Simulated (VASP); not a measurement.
**NiPS: atomic charges with vdW-DF2**

NiPS:

```
Ni S P
1.0
     5.53860    0.00000    0.00000
     0.00000    5.53860    0.00000
     0.00000    0.00000    5.53860
Ni S P
4 4 4
Direct
  0.00000 0.50000 0.50000
  0.50000 0.50000 0.00000
  0.50000 0.00000 0.50000
  0.00000 0.00000 0.00000
  0.61180 0.88820 0.11180
  0.88820 0.11180 0.61180
  0.11180 0.61180 0.88820
  0.38820 0.38820 0.38820
  0.38820 0.11180 0.88820
  0.11180 0.88820 0.38820
  0.88820 0.38820 0.11180
  0.61180 0.61180 0.61180
```

- Program: VASP 6.6.1
- Task: atomic charges
- Functional: vdW-DF2
- Potentials or basis: VASP PAW PBE potentials, release 64 (Ni, S, P)
- Cutoff: 500 eV
- k mesh: 5 × 5 × 5
- Occupations: gaussian, width 0.05 eV
- Spin: collinear spin, ferromagnetic start
- Starting moments: [1.0, 1.0, 1.0, 1.0, 0.0, 0.0, 0.0, 0.0, 0.0, 0.0, 0.0, 0.0] μB
- Further INCAR settings: ALGO = Fast; EDIFF = 1e-06

| Property | Result |
| --- | --- |
| Pressure | 14.1 GPa |
| Largest force | 0.603 eV/Å |
| Band gap on the k mesh | none (metal or under the smearing width) |
| Net moment | 0.00 μB per cell |
| Valence electrons inside the program's atomic spheres | Ni 9.44; S 3.76; P 2.46 |

Forces in eV/Å, atoms in the order of the input:
```
Ni  -0.348  0.348 -0.348
Ni   0.348 -0.348 -0.348
Ni  -0.348 -0.348  0.348
Ni   0.348  0.348  0.348
S   -0.102  0.102 -0.102
S    0.102 -0.102 -0.102
S   -0.102 -0.102  0.102
S    0.102  0.102  0.102
P   -0.077  0.077 -0.077
P    0.077 -0.077 -0.077
P   -0.077 -0.077  0.077
P    0.077  0.077  0.077
```

Levels at points of the mesh, in eV from the Fermi level:
Spin up:
| k point | band 39 | band 40 | band 41 | band 42 | band 43 | band 44 | band 45 | band 46 |
| --- | --- | --- | --- | --- | --- | --- | --- | --- |
| (0.00, 0.00, 0.00) | -2.23 | -2.22 | -0.51 | -0.51 | -0.51 | 1.52 | 1.78 | 1.78 |
Spin down:
| k point | band 39 | band 40 | band 41 | band 42 | band 43 | band 44 | band 45 | band 46 |
| --- | --- | --- | --- | --- | --- | --- | --- | --- |
| (0.00, 0.00, 0.00) | -2.24 | -2.22 | -0.51 | -0.51 | -0.51 | 1.52 | 1.78 | 1.78 |

It took 4.7 min on 1 thread of Intel(R) Xeon(R) 6975P-C (Granite Rapids), on a shared host, peak memory 0.7 GiB.

Caveat: the PAW data sets were made with another functional, which shifts forces and pressure a little.
